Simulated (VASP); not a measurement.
# Y2C (R-3m) in VASP: further runs

Aim: see how the results for Y2C move with the level of theory and the settings. Levels: LDA, PBEsol. Tasks: single point, relaxation of cell and atoms.

All numbers are computed with VASP 6.6.1; they aren't measurements. Logs are shortened: lines on timing, memory, paths and dates and some standing lists are left out, and cuts for length are marked.

## (1) The cell of the first run

Symmetry: R-3m, No. 166, trigonal system. Conventional cell: a = 3.523 Å, b = 3.523 Å, c = 18.154 Å, α = 90.00°, β = 90.00°, γ = 120.00°. Y (site symmetry 3m) has 3 C at 2.43 Å within 3.2 Å. C (site symmetry -3m) has 6 Y at 2.43 Å within 3.2 Å.

## (2) Single point, LDA

Contents of INCAR:

```
ALGO = Normal
EDIFF = 1E-6
ENCUT = 520
ISIF = 2
ISMEAR = 1
LASPH = T
LCHARG = T
LELF = T
LREAL = F
LVHAR = T
LWAVE = F
NBANDS = 20
NELM = 80
PREC = Accurate
SIGMA = 0.1
```

Contents of KPOINTS:

```
k-points
0
Gamma
  6 6 6
```

Contents of POSCAR:

```
Y2C
1.0
    1.7613751734      1.0169304305      6.0513889812
   -1.7613751734      1.0169304305      6.0513889812
    0.0000000000     -2.0338608610      6.0513889812
Y C
2 1
Direct
    0.2599999409      0.2599999409      0.2599999409
    0.7400000591      0.7400000591      0.7400000591
    0.0000000000      0.0000000000      0.0000000000
```

Potentials or basis: VASP PAW LDA potentials, release 64 (Y_sv, C).

On the command line:

```
$ cat potpaw_LDA.64/Y_sv/POTCAR potpaw_LDA.64/C/POTCAR > POTCAR
$ mpirun -np 1 vasp_std > vasp.out
```

OUTCAR:

```text
EDIFF = 1E-6
   ENCUT = 520
   ISIF = 2
   ISMEAR = 1
   LASPH = T
   LREAL = F
   NELM = 80
   PREC = Accurate

 ion  position               nearest neighbor table
   1  0.260  0.260  0.260-   3 2.43   3 2.43   3 2.43   2 3.35   2 3.35   2 3.35   2 3.95   2 3.95
                             2 3.95
   2  0.740  0.740  0.740-   3 2.43   3 2.43   3 2.43   1 3.35   1 3.35   1 3.35   1 3.95   1 3.95
                             1 3.95
   3  0.000  0.000  0.000-   2 2.43   1 2.43   2 2.43   2 2.43   1 2.43   1 2.43

  LATTYP: Found a trigonal (rhomboedric) cell.
 ALAT       =     6.3840346650
 COS(alpha) =     0.8477549210

  Lattice vectors:

 A1 = (   1.7613751734,   1.0169304305,   6.0513889812)
 A2 = (  -1.7613751734,   1.0169304305,   6.0513889812)
 A3 = (   0.0000000000,  -2.0338608610,   6.0513889812)

Analysis of symmetry for initial positions (statically):
=====================================================================
 Subroutine PRICEL returns:
 Original cell was already a primitive cell.

 Routine SETGRP: Setting up the symmetry group for a
 trigonal (rhombohedral) supercell.

 Subroutine GETGRP returns: Found 12 space group operations
 (whereof 12 operations were pure point group operations)
 out of a pool of 12 trial point group operations.

The static configuration has the point symmetry D_3d.

Analysis of symmetry for dynamics (positions and initial velocities):
=====================================================================
 Subroutine PRICEL returns:
 Original cell was already a primitive cell.

 Routine SETGRP: Setting up the symmetry group for a
 trigonal (rhombohedral) supercell.

 Subroutine GETGRP returns: Found 12 space group operations
 (whereof 12 operations were pure point group operations)
 out of a pool of 12 trial point group operations.

The dynamic configuration has the point symmetry D_3d.

 Subroutine INISYM returns: Found 12 space group operations
 (whereof 12 operations are pure point group operations),
 and found     1 'primitive' translations

----------------------------------------------------------------------------------------

                                     Primitive cell

  volume of cell :      65.0353

  direct lattice vectors                    reciprocal lattice vectors
     1.761375173  1.016930430  6.051388981     0.283869108  0.163891906  0.055083772
    -1.761375173  1.016930430  6.051388981    -0.283869108  0.163891906  0.055083772
     0.000000000 -2.033860861  6.051388981     0.000000000 -0.327783812  0.055083772

  length of vectors
     6.384034665  6.384034665  6.384034665     0.332379978  0.332379978  0.332379978

  position of ions in fractional coordinates (direct lattice)
     0.259999941  0.259999941  0.259999941
     0.740000059  0.740000059  0.740000059
     0.000000000  0.000000000  0.000000000

  ion indices of the primitive-cell ions
   primitive index   ion index
                 1           1
                 2           2
                 3           3

----------------------------------------------------------------------------------------

 KPOINTS: k-points

Automatic generation of k-mesh.
 Grid dimensions read from file:
 generate k-points for:    6    6    6

 Generating k-lattice:

  Cartesian coordinates                     Fractional coordinates (reciprocal lattice)
     0.047311518  0.027315318  0.009180629     0.166666667  0.000000000  0.000000000
    -0.047311518  0.027315318  0.009180629     0.000000000  0.166666667  0.000000000
     0.000000000 -0.054630635  0.009180629     0.000000000  0.000000000  0.166666667

  Length of vectors
     0.055396663  0.055396663  0.055396663

  Shift w.r.t. Gamma in fractional coordinates (k-lattice)
     0.000000000  0.000000000  0.000000000

 Subroutine IBZKPT returns following result:
 ===========================================

 Found     32 irreducible k-points:

 Following reciprocal coordinates:
            Coordinates               Weight
  0.000000  0.000000  0.000000      1.000000
  0.166667 -0.000000  0.000000      6.000000
  0.333333  0.000000  0.000000      6.000000
  0.500000  0.000000  0.000000      3.000000
  0.166667  0.166667  0.000000      6.000000
  0.333333  0.166667  0.000000     12.000000
[... 16 lines left out ...]
  0.500000  0.500000  0.166667      6.000000
 -0.333333  0.500000  0.166667     12.000000
 [... further k-points ...]
   k-points           NKPTS =     32   k-points in BZ     NKDIM =     32   number of bands    NBANDS=     20
   number of dos      NEDOS =    301   number of ions     NIONS =      3
   total plane-waves  NPLWV = 110592
   dimension x,y,z NGX =    48 NGY =   48 NGZ =   48
   dimension x,y,z NGXF=    96 NGYF=   96 NGZF=   96
   ions per type =               2   1
   NGX,Y,Z   is equivalent  to a cutoff of  12.50, 12.50, 12.50 a.u.
   NGXF,Y,Z  is equivalent  to a cutoff of  25.00, 25.00, 25.00 a.u.
 SYSTEM =  unknown system
   PREC   = accura    normal or accurate (medium, high low for compatibility)
   ISTART =      0    job   : 0-new  1-cont  2-samecut
   ICHARG =      2    charge: 1-file 2-atom 10-const
   ISPIN  =      1    spin polarized calculation?
   LNONCOLLINEAR =      F non collinear calculations
   LSORBIT =      F    spin-orbit coupling
   LASPH  =      T    aspherical Exc in radial PAW
   ENCUT  =  520.0 eV  38.22 Ry    6.18 a.u.  11.87 11.87 11.87*2*pi/ulx,y,z
   NELM   =     80;   NELMIN=  2; NELMDL= -5     # of ELM steps
   EDIFF  = 0.1E-05   stopping-criterion for ELM
   LREAL  =      F    real-space projection
   EDIFFG = 0.1E-04   stopping-criterion for IOM
   NSW    =      0    number of steps for IOM
   IBRION =     -1    ionic relax: 0-MD 1-quasi-New 2-CG
   NFREE  =      0    steps in history (QN), initial steepest desc. (CG)
   ISIF   =      2    stress and relaxation
   ISYM   =      2    0-nonsym 1-usesym 2-fastsym
   POTIM  = 0.5000    time-step for ionic-motion
   TEBEG  =    0.0;   TEEND  =   0.0 temperature during run
   PSTRESS=    0.0 pullay stress
   NELECT =      26.0000    total number of electrons
   NUPDOWN=      -1.0000    fix difference up-down
   EMIN   =  10.00;   EMAX   =-10.00  energy-range for DOS
   EFERMI =   0.00;   METHOD = LEGACY
   ISMEAR =     1;   SIGMA  =   0.10  broadening in eV -4-tet -1-fermi 0-gaus
   EFERMI_NEDOS =   21; number of points for ismear=-14 and -15
   IALGO  =     38    algorithm
   IMIX   =      4    mixing-type and parameters
     AMIX     =   0.40;   BMIX     =  1.00
     AMIX_MAG =   1.60;   BMIX_MAG =  1.00
  volume/ion in A,a.u.               =      21.68       146.29
  Fermi-wavevector in a.u.,A,eV,Ry     =   1.206006  2.279021 19.789000  1.454450
  Thomas-Fermi vector in A             =   2.341686
   LORBIT       =      0    0 simple, 1 ext, 2 COOP (PROOUT), +10 PAW based schemes
   GGA     = CA    functional components
   LHFCALC =     F    Hartree Fock is set to
   AEXX    =    0.0000 exact exchange contribution
   IVDW    =     0    specifies the selected vdW correction
   LEPSILON=     F    determine dielectric tensor
   LRPA    =     F    only Hartree local field effects (RPA)
 non-spin polarized calculation
 Methfessel and Paxton  Order N= 1 SIGMA  =   0.10
  energy-cutoff  :      520.00
  volume of cell :       65.04
 maximum number of plane-waves:      1798
   NGX = 23   NGY = 23   NGZ = 23

 number of electron      26.0000001 magnetization

 Free energy of the ion-electron system (eV)
  ---------------------------------------------------
  ext. energy  EPLUGINS =         0.00000000
  ---------------------------------------------------
  free energy    TOTEN  =       -24.99025694 eV

  energy without entropy =      -24.98877277  energy(sigma->0) =      -24.98976222

 E-fermi :   3.4355     XC(G=0): -10.2587

 val. band max:        3.4195933440   @ k =  -0.3333   0.1667   0.1667
 cond. band min:       3.4486956813   @ k =  -0.3333  -0.3333   0.1667
 fundamental gap:      0.0291023374
 Fermi energy:         3.4354516176

 k-point     1 :       0.0000    0.0000    0.0000
  band No.  band energies     occupation
      1     -38.1849      2.00000
      2     -38.0918      2.00000
      3     -18.7634      2.00000
      4     -18.0977      2.00000
      5     -18.0977      2.00000
      6     -18.0202      2.00000
[... 12 lines left out ...]
     19       7.7138      0.00000
     20       8.3906      0.00000

 k-point     2 :       0.1667   -0.0000    0.0000
  band No.  band energies     occupation
      1     -38.1638      2.00000
      2     -38.0823      2.00000
      3     -18.7094      2.00000
      4     -18.2693      2.00000
      5     -18.1606      2.00000
      6     -18.1438      2.00000
[... 12 lines left out ...]
     19       7.8140      0.00000
     20       8.7024      0.00000

 k-point     3 :       0.3333    0.0000    0.0000
  band No.  band energies     occupation
      1     -38.1177      2.00000
      2     -38.0668      2.00000
      3     -18.6786      2.00000
      4     -18.5534      2.00000
      5     -18.3481      2.00000
      6     -18.2292      2.00000
[... 12 lines left out ...]
     19       8.5067      0.00000
     20       8.6190      0.00000

 k-point     4 :       0.5000    0.0000    0.0000
  band No.  band energies     occupation
      1     -38.0887      2.00000
      2     -38.0649      2.00000
      3     -18.7837      2.00000
      4     -18.6591      2.00000
      5     -18.2956      2.00000
      6     -18.2698      2.00000
[... 12 lines left out ...]
     19       8.8489      0.00000
     20       8.9399      0.00000

 k-point     5 :       0.1667    0.1667    0.0000
  band No.  band energies     occupation
      1     -38.1632      2.00000
      2     -38.0829      2.00000
      3     -18.7048      2.00000
      4     -18.2748      2.00000
      5     -18.1595      2.00000
      6     -18.1500      2.00000
[... 12 lines left out ...]
     19       7.5213      0.00000
     20       9.2269      0.00000
[... 353 lines left out ...]
      6     -18.2751      2.00000
[... 12 lines left out ...]
     19       8.8215      0.00000
     20       9.0349      0.00000

 k-point    22 :      -0.1667    0.3333    0.1667
  band No.  band energies     occupation
      1     -38.0921      2.00000
      2     -38.0614      2.00000
      3     -18.7253      2.00000
      4     -18.6193      2.00000
      5     -18.4000      2.00000
      6     -18.2841      2.00000
[... 12 lines left out ...]
     19       9.0597      0.00000
     20       9.6033      0.00000

 k-point    23 :       0.5000    0.5000    0.1667
  band No.  band energies     occupation
      1     -38.1148      2.00000
      2     -38.0698      2.00000
      3     -18.7075      2.00000
      4     -18.5938      2.00000
      5     -18.2692      2.00000
      6     -18.2445      2.00000
[... 12 lines left out ...]
     19       8.3896      0.00000
     20       9.1307      0.00000

 k-point    24 :      -0.3333    0.5000    0.1667
  band No.  band energies     occupation
      1     -38.0897      2.00000
      2     -38.0638      2.00000
      3     -18.7484      2.00000
      4     -18.6351      2.00000
      5     -18.3804      2.00000
      6     -18.2603      2.00000
[... 12 lines left out ...]
     19       8.9925      0.00000
     20       9.2510      0.00000

 [... further k-points ...]
[... 5 lines left out ...]
  --------------------------------------------------------------------------------------
  -------------------------------------------------------------------------------------
  Total       -0.0196254     -0.0196254     -0.0120617      0.0000000      0.0000000      0.0000000
  in kB       -0.4834806     -0.4834806     -0.2971458      0.0000000      0.0000000      0.0000000
  external PRESSURE =      -0.4213690 kB  Pullay stress =       0.0000000 kB

 VOLUME and BASIS-vectors are now :
 -----------------------------------------------------------------------------
  energy-cutoff  :      520.00
  volume of cell :       65.04
      direct lattice vectors                 reciprocal lattice vectors
     1.761375173  1.016930430  6.051388981     0.283869108  0.163891906  0.055083772
    -1.761375173  1.016930430  6.051388981    -0.283869108  0.163891906  0.055083772
     0.000000000 -2.033860861  6.051388981     0.000000000 -0.327783812  0.055083772

 POSITION                                       TOTAL-FORCE (eV/Angst)
 -----------------------------------------------------------------------------------
      0.00000      0.00000      4.72008        -0.000000     -0.000000     -0.002019
      0.00000      0.00000     13.43408        -0.000000      0.000000      0.002019
      0.00000      0.00000      0.00000         0.000000      0.000000     -0.000000
 -----------------------------------------------------------------------------------
    total drift:                                0.000000      0.000000     -0.000000

  FREE ENERGIE OF THE ION-ELECTRON SYSTEM (eV)
  ---------------------------------------------------
  free  energy   TOTEN  =       -24.9902569372 eV

  energy  without entropy=      -24.9887727732  energy(sigma->0) =      -24.98976222
```

Run time: 99 s. Hardware: 1 thread of Intel Xeon Platinum 8259CL at 2.50GHz (Skylake/Cascade Lake), shared host; peak memory 0.3 GiB.

Results:

* Free energy: -24.9903 eV
* Pressure: 0.0 GPa
* Band gap on the k mesh: zero (bands 13 and 14 overlap by 0.18 eV)

Forces on the atoms (eV/Å):
```
Y    0.000  0.000 -0.002
Y    0.000  0.000  0.002
C    0.000  0.000  0.000
```

(Continued in part 2 of 2.)
